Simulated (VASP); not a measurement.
# Sn7Ir8 (a cell with a defect) in VASP: notebook, part 2 of 2

VASP 6.6.1. Earlier steps stand in the parts before.

## (3) Single point, PBE

INCAR reads:

```
PREC = Accurate
ENCUT = 520
EDIFF = 1E-6
ISMEAR = -1
SIGMA = 0.05
LREAL = Auto
LASPH = True
NELM = 80
ALGO = Fast
ISIF = 2
LWAVE = False
LCHARG = False
GGA = PE
NBANDS = 98
```

KPOINTS reads:

```
regular mesh
0
Gamma
  2 2 3
```

POSCAR reads:

```
Sn7Ir8
1.0
    7.9667443400      0.0000000100      0.0000000000
   -3.9833721800      6.8994007600      0.0000000000
    0.0000000000      0.0000000000      5.5607074800
Sn Ir
7 8
Direct
    0.1393488068      0.2935265060      0.2670135060
    0.7948913851      0.6219327071      0.7661996275
    0.1904646306      0.8315954092      0.2405332424
    0.3214191972      0.6927498725      0.7493947515
    0.6499005810      0.3527575913      0.2503915203
    0.8568984443      0.1592080283      0.7394650797
    0.6646133373      0.8337831347      0.2428572272
    0.0054770565     -0.0241565907     -0.0147637689
   -0.0033745989     -0.0432233190      0.5115014610
   -0.0063394134      0.4827396054      0.0060616388
   -0.0094203541      0.4972868108      0.4964310764
    0.5215842476      0.0302777012     -0.0143762283
    0.5159603508      0.0253230680      0.5072777178
    0.4561312811      0.4908078416     -0.0098122407
    0.4704878485      0.5012123684      0.5093763717
```

Potentials or basis: VASP PAW PBE potentials, release 64 (Sn_d, Ir).

Launch:

```bash
$ cat potpaw_PBE.64/Sn_d/POTCAR potpaw_PBE.64/Ir/POTCAR > POTCAR
$ mpirun -np 1 vasp_std > vasp.out
```

OUTCAR:

```text
PREC = Accurate
   ENCUT = 520
   EDIFF = 1E-6
   ISMEAR = -1
   LREAL = Auto
   LASPH = True
   NELM = 80
   ISIF = 2
   GGA = PE

 ion  position               nearest neighbor table
   1  0.139  0.294  0.267-  15 2.67  14 2.69   9 2.70   8 2.70  10 2.73  11 2.76   6 3.27   6 3.52
                             7 3.73
   2  0.795  0.622  0.766-  14 2.67  15 2.68  11 2.69  10 2.70   9 2.72   8 2.74   5 3.27   5 3.42
                             7 3.56
   3  0.190  0.832  0.241-   9 2.68   8 2.68  12 2.70  13 2.70  11 2.72  10 2.74   4 3.31   4 3.39

   4  0.321  0.693  0.749-  13 2.67  12 2.69  11 2.69  14 2.69  10 2.70  15 2.71   3 3.31   3 3.39
                             7 3.63   7 3.69
   5  0.650  0.353  0.250-  12 2.68  13 2.68  15 2.68  14 2.72  11 2.73  10 2.75   2 3.27   2 3.42

   6  0.857  0.159  0.739-   8 2.67  10 2.69   9 2.69  13 2.70  12 2.71  11 2.71   1 3.27   1 3.52
                             7 3.57   7 3.60
   7  0.665  0.834  0.243-  15 2.74  12 2.75   9 2.76   8 2.76  14 2.77  13 2.77   2 3.56   6 3.57
                             6 3.60   4 3.63   4 3.69   1 3.73
[... 1018 lines left out ...]
  --------------------------------------------------------------------------------------
  -------------------------------------------------------------------------------------
  Total       -0.3751522     -0.1851233      5.7677615     -0.2622006     -0.2423418     -0.1238083
  in kB       -1.9665085     -0.9703966     30.2339975     -1.3744279     -1.2703300     -0.6489898
  external PRESSURE =       9.0990308 kB  Pullay stress =       0.0000000 kB

 VOLUME and BASIS-vectors are now :
 -----------------------------------------------------------------------------
  energy-cutoff  :      520.00
  volume of cell :      305.65
      direct lattice vectors                 reciprocal lattice vectors
     7.966744340  0.000000010  0.000000000     0.125521789  0.072470062  0.000000000
    -3.983372180  6.899400760  0.000000000    -0.000000000  0.144940124  0.000000000
     0.000000000  0.000000000  5.560707480     0.000000000  0.000000000  0.179833232

 POSITION                                       TOTAL-FORCE (eV/Angst)
 -----------------------------------------------------------------------------------
     -0.05907      2.02516      1.48478        -0.024230      0.010382     -0.002301
      3.85531      4.29096      4.26061         0.034803      0.275672      0.029518
     -1.79517      5.73751      1.33754        -0.015369     -0.002157     -0.012094
     -0.19882      4.77956      4.16717         0.051266     -0.054495     -0.006227
      3.77243      2.43382      1.39235         0.045415     -0.001114     -0.014313
      6.19251      1.09844      4.11195        -0.042543      0.000371     -0.016215
      1.97354      5.75260      1.35046        -0.041014     -0.051126      0.033382
     -3.84351      6.73273      5.47861        -0.040314     -0.009719      0.011519
      4.12866      6.60119      2.84431        -0.014489      0.013051     -0.020776
      5.99331      3.33061      0.03371         0.001624      0.008106     -0.014011
      5.91082      3.43098      2.76051         0.003849      0.005255      0.000210
      4.03472      0.20890      5.48077        -0.011783     -0.036769     -0.002735
      4.00965      0.17471      2.82082        -0.035140     -0.012353      0.002186
      1.67881      3.38628      5.50614         0.053289     -0.064861     -0.006345
      1.75174      3.45807      2.83249         0.034638     -0.080243      0.018202
 -----------------------------------------------------------------------------------
    total drift:                                0.001934      0.007461      0.035396

  FREE ENERGIE OF THE ION-ELECTRON SYSTEM (eV)
  ---------------------------------------------------
  free  energy   TOTEN  =       -97.3182089992 eV

  energy  without entropy=      -97.2241799122  energy(sigma->0) =      -97.27119446
```

Run time: 8.8 min. Hardware: 1 thread of Intel Xeon 6975P-C (Granite Rapids), shared host; peak memory 0.44 GiB.

Results:

```
Free energy            : -97.3182 eV
Pressure               : 0.9 GPa
Largest force          : 0.279 eV/Å
Band gap on the k mesh : none (metal or under the smearing width)
```

Forces on the atoms (eV/Å):
```
Sn  -0.024  0.010 -0.002
Sn   0.035  0.276  0.030
Sn  -0.015 -0.002 -0.012
Sn   0.051 -0.054 -0.006
Sn   0.045 -0.001 -0.014
Sn  -0.043  0.000 -0.016
Sn  -0.041 -0.051  0.033
Ir  -0.040 -0.010  0.012
Ir  -0.014  0.013 -0.021
Ir   0.002  0.008 -0.014
Ir   0.004  0.005  0.000
Ir  -0.012 -0.037 -0.003
Ir  -0.035 -0.012  0.002
Ir   0.053 -0.065 -0.006
Ir   0.035 -0.080  0.018
```

Caveat: the k mesh is coarse (spacing up to 0.46 Å⁻¹), so the values aren't converged.

## (4) Single point, PBE

INCAR reads:

```
ALGO = Fast
EDIFF = 1E-6
ENCUT = 520
GGA = PE
ISIF = 2
ISMEAR = -1
LASPH = True
LCHARG = False
LREAL = Auto
LWAVE = False
NBANDS = 98
NELM = 80
PREC = Accurate
SIGMA = 0.05
```

KPOINTS reads:

```
k-points
0
Gamma
  2 2 3
```

POSCAR reads:

```
Sn7Ir8
1.0
    7.9667443400      0.0000000100      0.0000000000
   -3.9833721800      6.8994007600      0.0000000000
    0.0000000000      0.0000000000      5.5607074800
Sn Ir
7 8
Direct
    0.1697337173      0.3306510344      0.2759170493
    0.8317102208      0.6654664878      0.7763540908
    0.1686441735      0.8392770908      0.2080546413
    0.3319681955      0.6653906848      0.7751508267
    0.6590696565      0.3305401545      0.2747925521
    0.8321581399      0.1663731434      0.7068767804
    0.6660971081      0.8342578136      0.2430203360
    0.0067421267      0.0196802599     -0.0166466228
    0.0095800217     -0.0110066081      0.5076490735
   -0.0131102898      0.4749673362      0.0034984757
    0.0103281354      0.5231438389      0.4988491141
    0.5108894363      0.0192750066     -0.0167586589
    0.4774677861     -0.0106904943      0.5074906404
    0.4857975875      0.4739273901     -0.0108083369
    0.5032095766      0.5074692885      0.5135546170
```

Launch:

```bash
$ cat potpaw_PBE.64/Sn_d/POTCAR potpaw_PBE.64/Ir/POTCAR > POTCAR
$ mpirun -np 1 vasp_std > vasp.out
```

Run time: 8.2 min. Hardware: 1 thread of Intel Xeon 6975P-C (Granite Rapids), shared host; peak memory 0.44 GiB.

Results (log left out):

```yaml
Free_energy: -97.4161 eV
Pressure: 0.6 GPa
Largest_force: 0.017 eV/Å
Band_gap_on_the_k_mesh: none (metal or under the smearing width)
```

Forces on the atoms (eV/Å):
```
Sn  -0.004  0.005 -0.001
Sn  -0.006 -0.005  0.006
Sn   0.006 -0.009 -0.014
Sn  -0.008 -0.005  0.007
Sn   0.012  0.006  0.001
Sn   0.000 -0.003 -0.002
Sn   0.003  0.007  0.004
Ir   0.002 -0.009  0.007
Ir  -0.002  0.011 -0.008
Ir  -0.002  0.014  0.001
Ir   0.003 -0.009  0.001
Ir  -0.004 -0.008  0.003
Ir   0.003  0.006 -0.002
Ir   0.000  0.006  0.002
Ir  -0.002 -0.008 -0.005
```

Stress tensor (GPa, compression positive):
```
 0.42  0.01  0.01
 0.01 -0.76 -0.09
 0.01 -0.09  2.27
```

Levels at points of the mesh, in eV from the Fermi level:
```
           k point  band 81  band 82  band 83  band 84  band 85  band 86  band 87  band 88
(0.00, 0.00, 0.00)    -0.53    -0.44    -0.27    -0.17    -0.11    -0.03    -0.01     0.10
(0.50, 0.00, 0.00)    -0.29    -0.23    -0.11    -0.05     0.01     0.13     0.44     0.61
(0.00, 0.50, 0.00)    -0.26    -0.25    -0.18    -0.16     0.03     0.11     0.44     0.61
(0.50, 0.50, 0.00)    -0.30    -0.23    -0.11    -0.06     0.02     0.13     0.44     0.61
```

Caveat: the k mesh is coarse (spacing up to 0.46 Å⁻¹), so the values aren't converged.

## (5) Single point, PBE

INCAR reads:

```
SYSTEM = Sn7Ir8
PREC = Accurate ; ENCUT = 520
EDIFF = 1E-6 ; ISMEAR = -1
SIGMA = 0.05 ; LREAL = Auto
LASPH = .TRUE. ; NELM = 80
ALGO = Fast ; ISIF = 2
LWAVE = .FALSE. ; LCHARG = .FALSE.
GGA = PE ; NBANDS = 98
```

KPOINTS reads:

```
regular mesh
0
G
  2 2 3
  0 0 0
```

POSCAR reads:

```
Sn7Ir8
1.0
    7.9667443400      0.0000000100      0.0000000000
   -3.9833721800      6.8994007600      0.0000000000
    0.0000000000      0.0000000000      5.5607074800
Sn Ir
7 8
Direct
    0.1672144989      0.3318615744      0.2496640949
    0.3314075051      0.1676842724      0.7508134558
    0.1583441983      0.8292985431      0.2112984731
    0.3350013965      0.6680275805      0.7890220832
    0.6700155796      0.3409442465      0.2884181565
    0.8312568491      0.1643749988      0.7106689237
    0.6673869712      0.8316391804      0.2507745651
   -0.0124073523     -0.0016343448     -0.0163148305
   -0.0006615644     -0.0197921537      0.5077742374
   -0.0209676043      0.4854724514     -0.0118914725
    0.0139100858      0.5202815614      0.5116411914
    0.5188036035      0.0211247324      0.0022213001
    0.4778143824     -0.0191774633      0.4979654136
    0.5195625054      0.5004736085     -0.0079097849
    0.5001475507      0.5107327604      0.5161870158
```

Launch:

```bash
$ cat potpaw_PBE.64/Sn_d/POTCAR potpaw_PBE.64/Ir/POTCAR > POTCAR
$ mpirun -np 1 vasp_std > vasp.out
```

Wall time 5.6 min (1 thread of AMD EPYC 9R45 (Zen 5), shared host); peak memory 0.44 GiB.

Results (log left out):

```
Free energy            : -97.4142 eV
Pressure               : 0.7 GPa
Largest force          : 0.017 eV/Å
Band gap on the k mesh : none (metal or under the smearing width)
```

Forces on the atoms (eV/Å):
```
Sn   0.009 -0.009 -0.001
Sn  -0.008  0.007  0.003
Sn   0.007  0.010 -0.010
Sn  -0.011 -0.005 -0.007
Sn  -0.003 -0.009  0.014
Sn  -0.001  0.007 -0.002
Sn   0.003 -0.004  0.005
Ir   0.007  0.002  0.007
Ir  -0.007 -0.008 -0.005
Ir   0.002  0.007  0.003
Ir  -0.007 -0.004 -0.003
Ir  -0.002 -0.006  0.004
Ir   0.006  0.007 -0.005
Ir   0.001  0.011  0.004
Ir   0.003 -0.006 -0.008
```

Stress tensor (GPa, compression positive):
```
 0.14 -0.42  0.05
-0.42 -0.30  0.09
 0.05  0.09  2.41
```

Levels at points of the mesh, in eV from the Fermi level:
```tsv
k point	band 81	band 82	band 83	band 84	band 85	band 86	band 87	band 88
(0.00, 0.00, 0.00)	-0.52	-0.43	-0.32	-0.12	-0.12	-0.03	0.01	0.09
(0.50, 0.00, 0.00)	-0.30	-0.19	-0.15	-0.10	0.03	0.10	0.43	0.60
(0.00, 0.50, 0.00)	-0.30	-0.18	-0.14	-0.10	0.03	0.11	0.43	0.60
(0.50, 0.50, 0.00)	-0.28	-0.25	-0.10	-0.04	-0.01	0.14	0.37	0.59
```

Caveat: the k mesh is coarse (spacing up to 0.46 Å⁻¹), so the values aren't converged.
